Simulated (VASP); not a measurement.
# AgAu (C2/m) in VASP: single point with r2SCAN

Aim: the single point of AgAu with r2SCAN.

Everything below comes from runs of VASP 6.6.1. Logs are shortened: lines on timing, memory, paths and dates and some standing lists are left out, and cuts for length are marked.

### Step 1. The cell of the first run

The structure is monoclinic, space group C2/m (No. 12). Conventional cell: a = 5.038 Å, b = 8.720 Å, c = 5.032 Å, α = 90.00°, β = 109.15°, γ = 90.00°. Au (site symmetry 2/m) has 8 Ag at 2.90 to 2.92 Å and 4 Au at 2.91 Å within 3.8 Å. Au (site symmetry 2) has 7 Ag at 2.90 to 2.92 Å and 5 Au at 2.91 Å within 3.8 Å. Ag (site symmetry 2) has 7 Au at 2.90 to 2.92 Å and 5 Ag at 2.90 to 2.92 Å within 3.8 Å. Within 3.8 Å of Ag (site symmetry 2/m) lie 8 Au at 2.91 to 2.92 Å and 4 Ag at 2.91 Å.

### Step 2. Single point, r2SCAN

Contents of POSCAR:

```
AgAu
1.0
   -4.1047550175     -2.0653644290     -2.0653644290
   -2.0523775087     -4.1158406875      2.0504762585
   -4.1012597221      2.0618691336      2.0618691336
Au Ag
3 3
Direct
    0.6666666667      0.6666666667      0.0000000000
    0.8333783939      0.3332432121      0.5000000000
    0.4999549394      1.0000901212      0.5000000000
    0.3338894227      0.3322211545      0.0000000000
   -0.0005560894      0.0011121788      0.0000000000
    0.1666666667      0.6666666667      0.5000000000
```

Contents of INCAR.step1:

```
  PREC = Accurate
  ENCUT = 520
  ISMEAR = 0
  SIGMA = 0.1
  LREAL = False
  LASPH = True
  NELM = 100
  NBANDS = 42
  GGA = PE
  ALGO = Normal
  EDIFF = 1E-4
  LWAVE = True
  LCHARG = False
```

Contents of INCAR.step2:

```
  PREC = Accurate
  ENCUT = 520
  EDIFF = 1E-7
  ISMEAR = 0
  SIGMA = 0.1
  LREAL = False
  LASPH = True
  NELM = 100
  ALGO = Normal
  ISIF = 2
  LWAVE = False
  LCHARG = False
  METAGGA = R2SCAN
  LMIXTAU = True
  NBANDS = 42
  ISTART = 1
```

Contents of KPOINTS:

```
Automatic mesh
0
Gamma
  8 8 8
```

Potentials or basis: VASP PAW PBE potentials, release 64 (Au, Ag).

On the command line:

```bash
> cat potpaw_PBE.64/Au/POTCAR potpaw_PBE.64/Ag/POTCAR > POTCAR
> cp INCAR.step1 INCAR
> mpirun -np 1 vasp_std > vasp.out
> cp INCAR.step2 INCAR
> mpirun -np 1 vasp_std > vasp.out
```

OUTCAR:

```text
PREC = Accurate
   ENCUT = 520
   EDIFF = 1E-7
   ISMEAR = 0
   LREAL = False
   LASPH = True
   NELM = 100
   ISIF = 2
   METAGGA = R2SCAN
   ISTART = 1

 ion  position               nearest neighbor table
   1  0.667  0.667  0.000-   4 2.90   5 2.90   3 2.91   3 2.91   2 2.91   2 2.91   5 2.91   4 2.91
                             5 2.91   4 2.91   6 2.92   6 2.92
   2  0.833  0.333  0.500-   5 2.90   5 2.90   1 2.91   1 2.91   6 2.91   3 2.91   3 2.91   3 2.91
                             6 2.91   6 2.91   4 2.92   4 2.92
   3  0.500  0.000  0.500-   4 2.90   4 2.90   1 2.91   1 2.91   6 2.91   2 2.91   2 2.91   2 2.91
                             6 2.91   6 2.91   5 2.92   5 2.92
   4  0.334  0.332  0.000-   1 2.90   3 2.90   3 2.90   5 2.90   5 2.90   6 2.91   6 2.91   1 2.91
                             1 2.91   5 2.92   2 2.92   2 2.92
   5  0.999  0.001  0.000-   1 2.90   2 2.90   2 2.90   4 2.90   4 2.90   6 2.91   6 2.91   1 2.91
                             1 2.91   4 2.92   3 2.92   3 2.92
   6  0.167  0.667  0.500-   2 2.91   3 2.91   5 2.91   5 2.91   4 2.91   4 2.91   3 2.91   2 2.91
                             3 2.91   2 2.91   1 2.92   1 2.92

  LATTYP: Found a base centered monoclinic cell.
 ALAT       =     5.0379037509
 B/A-ratio  =     1.7309757165
 C/A-ratio  =     0.9988659217
 COS(beta)  =    -0.3280903104

  Lattice vectors:

 A1 = (   2.0523775088,  -2.0504762585,   4.1158406875)
 A2 = (   2.0523775087,   4.1158406875,  -2.0504762585)
 A3 = (  -4.1012597221,   2.0618691336,   2.0618691336)

Analysis of symmetry for initial positions (statically):
=====================================================================
 Subroutine PRICEL returns:
 Original cell was already a primitive cell.

 Routine SETGRP: Setting up the symmetry group for a
 base centered monoclinic supercell.

 Subroutine GETGRP returns: Found  4 space group operations
 (whereof  2 operations were pure point group operations)
 out of a pool of  4 trial point group operations.

The static configuration has the point symmetry C_2 .
 The point group associated with its full space group is C_2h.

Analysis of symmetry for dynamics (positions and initial velocities):
=====================================================================
 Subroutine PRICEL returns:
 Original cell was already a primitive cell.

 Routine SETGRP: Setting up the symmetry group for a
 base centered monoclinic supercell.

 Subroutine GETGRP returns: Found  4 space group operations
 (whereof  2 operations were pure point group operations)
 out of a pool of  4 trial point group operations.

The dynamic configuration has the point symmetry C_2 .
 The point group associated with its full space group is C_2h.

 Subroutine INISYM returns: Found  4 space group operations
 (whereof  2 operations are pure point group operations),
 and found     1 'primitive' translations

----------------------------------------------------------------------------------------

                                     Primitive cell

  volume of cell :     104.4208

  direct lattice vectors                    reciprocal lattice vectors
    -4.104755017 -2.065364429 -2.065364429    -0.121758674 -0.040009287 -0.202180646
    -2.052377509 -4.115840688  2.050476258     0.000000000 -0.162171359  0.162171359
    -4.101259722  2.061869134  2.061869134    -0.121965080  0.121198169  0.121198169

  length of vectors
     5.037903751  5.035558647  5.032190374     0.239380307  0.229344936  0.210365095

  position of ions in fractional coordinates (direct lattice)
     0.666666667  0.666666667  0.000000000
     0.833378394  0.333243212  0.500000000
     0.499954939  0.000090121  0.500000000
     0.333889423  0.332221154  0.000000000
     0.999443911  0.001112179  0.000000000
     0.166666667  0.666666667  0.500000000

  ion indices of the primitive-cell ions
   primitive index   ion index
                 1           1
                 2           2
                 3           3
                 4           4
                 5           5
                 6           6

----------------------------------------------------------------------------------------

 KPOINTS: Automatic mesh

Automatic generation of k-mesh.
 Grid dimensions read from file:
 generate k-points for:    8    8    8

 Generating k-lattice:

  Cartesian coordinates                     Fractional coordinates (reciprocal lattice)
    -0.015219834 -0.005001161 -0.025272581     0.125000000 -0.000000000  0.000000000
     0.000000000 -0.020271420  0.020271420     0.000000000  0.125000000  0.000000000
    -0.015245635  0.015149771  0.015149771     0.000000000 -0.000000000  0.125000000

  Length of vectors
     0.029922538  0.028668117  0.026295637

  Shift w.r.t. Gamma in fractional coordinates (k-lattice)
     0.000000000  0.000000000  0.000000000

 Subroutine IBZKPT returns following result:
 ===========================================

 Found    150 irreducible k-points:

 Following reciprocal coordinates:
            Coordinates               Weight
  0.000000  0.000000  0.000000      1.000000
  0.125000 -0.000000 -0.000000      4.000000
  0.250000 -0.000000 -0.000000      4.000000
  0.375000  0.000000  0.000000      4.000000
  0.500000 -0.000000 -0.000000      2.000000
  0.000000  0.125000  0.000000      2.000000
[... 16 lines left out ...]
  0.125000 -0.000000  0.125000      4.000000
  0.250000  0.000000  0.125000      4.000000
 [... further k-points ...]
   k-points           NKPTS =    150   k-points in BZ     NKDIM =    150   number of bands    NBANDS=     42
   number of dos      NEDOS =    301   number of ions     NIONS =      6
   total plane-waves  NPLWV =  64000
   dimension x,y,z NGX =    40 NGY =   40 NGZ =   40
   dimension x,y,z NGXF=    80 NGYF=   80 NGZF=   80
   ions per type =               3   3
   NGX,Y,Z   is equivalent  to a cutoff of  13.20, 13.21, 13.21 a.u.
   NGXF,Y,Z  is equivalent  to a cutoff of  26.40, 26.41, 26.43 a.u.
 SYSTEM =  unknown system
   PREC   = accura    normal or accurate (medium, high low for compatibility)
   ISTART =      1    job   : 0-new  1-cont  2-samecut
   ICHARG =      0    charge: 1-file 2-atom 10-const
   ISPIN  =      1    spin polarized calculation?
   LNONCOLLINEAR =      F non collinear calculations
   LSORBIT =      F    spin-orbit coupling
   LASPH  =      T    aspherical Exc in radial PAW
   ENCUT  =  520.0 eV  38.22 Ry    6.18 a.u.   9.37  9.36  9.36*2*pi/ulx,y,z
   NELM   =    100;   NELMIN=  2; NELMDL=  0     # of ELM steps
   EDIFF  = 0.1E-06   stopping-criterion for ELM
   LREAL  =      F    real-space projection
   EDIFFG = 0.1E-05   stopping-criterion for IOM
   NSW    =      0    number of steps for IOM
   IBRION =     -1    ionic relax: 0-MD 1-quasi-New 2-CG
   NFREE  =      0    steps in history (QN), initial steepest desc. (CG)
   ISIF   =      2    stress and relaxation
   ISYM   =      2    0-nonsym 1-usesym 2-fastsym
   POTIM  = 0.5000    time-step for ionic-motion
   TEBEG  =    0.0;   TEEND  =   0.0 temperature during run
   PSTRESS=    0.0 pullay stress
   NELECT =      66.0000    total number of electrons
   NUPDOWN=      -1.0000    fix difference up-down
   EMIN   =  10.00;   EMAX   =-10.00  energy-range for DOS
   EFERMI =   0.00;   METHOD = LEGACY
   ISMEAR =     0;   SIGMA  =   0.10  broadening in eV -4-tet -1-fermi 0-gaus
   EFERMI_NEDOS =   21; number of points for ismear=-14 and -15
   IALGO  =     38    algorithm
   IMIX   =      4    mixing-type and parameters
     AMIX     =   0.40;   BMIX     =  1.00
     AMIX_MAG =   1.60;   BMIX_MAG =  1.00
  volume/ion in A,a.u.               =      17.40       117.44
  Fermi-wavevector in a.u.,A,eV,Ry     =   1.404949  2.654968 26.856279  1.973881
  Thomas-Fermi vector in A             =   2.527459
   LORBIT       =      0    0 simple, 1 ext, 2 COOP (PROOUT), +10 PAW based schemes
   METAGGA = R2SCAN    functional components
   LHFCALC =     F    Hartree Fock is set to
   AEXX    =    0.0000 exact exchange contribution
   IVDW    =     0    specifies the selected vdW correction
   LEPSILON=     F    determine dielectric tensor
   LRPA    =     F    only Hartree local field effects (RPA)
 non-spin polarized calculation
 Gauss-broadening in eV      SIGMA  =   0.10
  energy-cutoff  :      520.00
  volume of cell :      104.42
 maximum number of plane-waves:      2831
 NGX is ok and might be reduce to    40
   NGX = 19   NGY = 19   NGZ = 19

 number of electron      66.0000001 magnetization

 Free energy of the ion-electron system (eV)
  ---------------------------------------------------
  ext. energy  EPLUGINS =         0.00000000
  ---------------------------------------------------
  free energy    TOTEN  =      -216.28447259 eV

  energy without entropy =     -216.27858897  energy(sigma->0) =     -216.28153078

 E-fermi :   8.5435     XC(G=0): -13.1438

 val. band max:        8.5126165022   @ k =  -0.1250   0.3750   0.2500
 cond. band min:       8.5497521867   @ k =   0.5000   0.1250   0.3750
 fundamental gap:      0.0371356845
 Fermi energy:         8.5435390624

 k-point     1 :       0.0000    0.0000    0.0000
  band No.  band energies     occupation
      1      -0.3865      2.00000
      2       1.6096      2.00000
      3       2.4665      2.00000
      4       2.4898      2.00000
      5       2.8485      2.00000
      6       2.8537      2.00000
[... 34 lines left out ...]
     41      14.9599      0.00000
     42      16.0938      0.00000

 k-point     2 :       0.1250   -0.0000   -0.0000
  band No.  band energies     occupation
      1      -0.2232      2.00000
      2       1.7209      2.00000
      3       2.4077      2.00000
      4       2.6170      2.00000
      5       2.7094      2.00000
      6       2.7550      2.00000
[... 979 lines left out ...]
     41      14.4109      0.00000
     42      17.3083      0.00000

 k-point    24 :       0.2500    0.0000    0.1250
  band No.  band energies     occupation
      1       0.2127      2.00000
      2       2.0025      2.00000
      3       2.2618      2.00000
      4       2.3434      2.00000
      5       2.3876      2.00000
      6       2.4682      2.00000
[... 34 lines left out ...]
     41      16.2443      0.00000
     42      17.6176      0.00000

 [... further k-points ...]

------------------------ aborting loop because EDIFF is reached ----------------------------------------

  FORCE on cell =-STRESS in cart. coord.  units (eV):
  Direction    XX          YY          ZZ          XY          YZ          ZX
  --------------------------------------------------------------------------------------
  -------------------------------------------------------------------------------------
  Total        0.0802752      0.1032540      0.1032540     -0.0005166     -0.0166324     -0.0005166
  in kB        1.2317007      1.5842752      1.5842752     -0.0079259     -0.2551983     -0.0079263
  external PRESSURE =       1.4667504 kB  Pullay stress =       0.0000000 kB

 VOLUME and BASIS-vectors are now :
 -----------------------------------------------------------------------------
  energy-cutoff  :      520.00
  volume of cell :      104.42
      direct lattice vectors                 reciprocal lattice vectors
    -4.104755017 -2.065364429 -2.065364429    -0.121758674 -0.040009287 -0.202180646
    -2.052377509 -4.115840688  2.050476258     0.000000000 -0.162171359  0.162171359
    -4.101259722  2.061869134  2.061869134    -0.121965080  0.121198169  0.121198169

 POSITION                                       TOTAL-FORCE (eV/Angst)
 -----------------------------------------------------------------------------------
     -4.10476     -4.12080     -0.00993        -0.000000      0.000000      0.000000
     -6.15538     -2.06187     -0.00699        -0.000000      0.000635     -0.000635
     -4.10301     -0.00203     -0.00147         0.000000     -0.000635      0.000635
     -2.05238     -2.05697     -0.00839         0.000000     -0.004269      0.004269
     -4.10476     -2.06879     -2.06194        -0.000000      0.004269     -0.004269
     -4.10301     -2.05719      2.05369        -0.000000     -0.000000     -0.000000
 -----------------------------------------------------------------------------------
    total drift:                               -0.000000      0.000011     -0.000012

  FREE ENERGIE OF THE ION-ELECTRON SYSTEM (eV)
  ---------------------------------------------------
  free  energy   TOTEN  =      -216.2844725948 eV

  energy  without entropy=     -216.2785889685  energy(sigma->0) =     -216.28153078
```

Run time: 26 min. Hardware: 1 thread of AMD EPYC 9R45 (Zen 5), shared host; peak memory 0.6 GiB.

What came out:

```yaml
Free_energy: -216.2845 eV
Pressure: 0.1 GPa
Largest_force: 0.006 eV/Å
Band_gap_on_the_k_mesh: zero (bands 33 and 34 overlap by 4.66 eV)
```

Forces in eV/Å, atoms in the order of the input:
```
Au   0.000  0.000  0.000
Au   0.000  0.001 -0.001
Au   0.000 -0.001  0.001
Ag   0.000 -0.004  0.004
Ag   0.000  0.004 -0.004
Ag   0.000  0.000  0.000
```

Caveat: the PAW data sets were made with another functional, which shifts forces and pressure a little; spin-orbit coupling is left out, which moves the levels of the heavy elements.
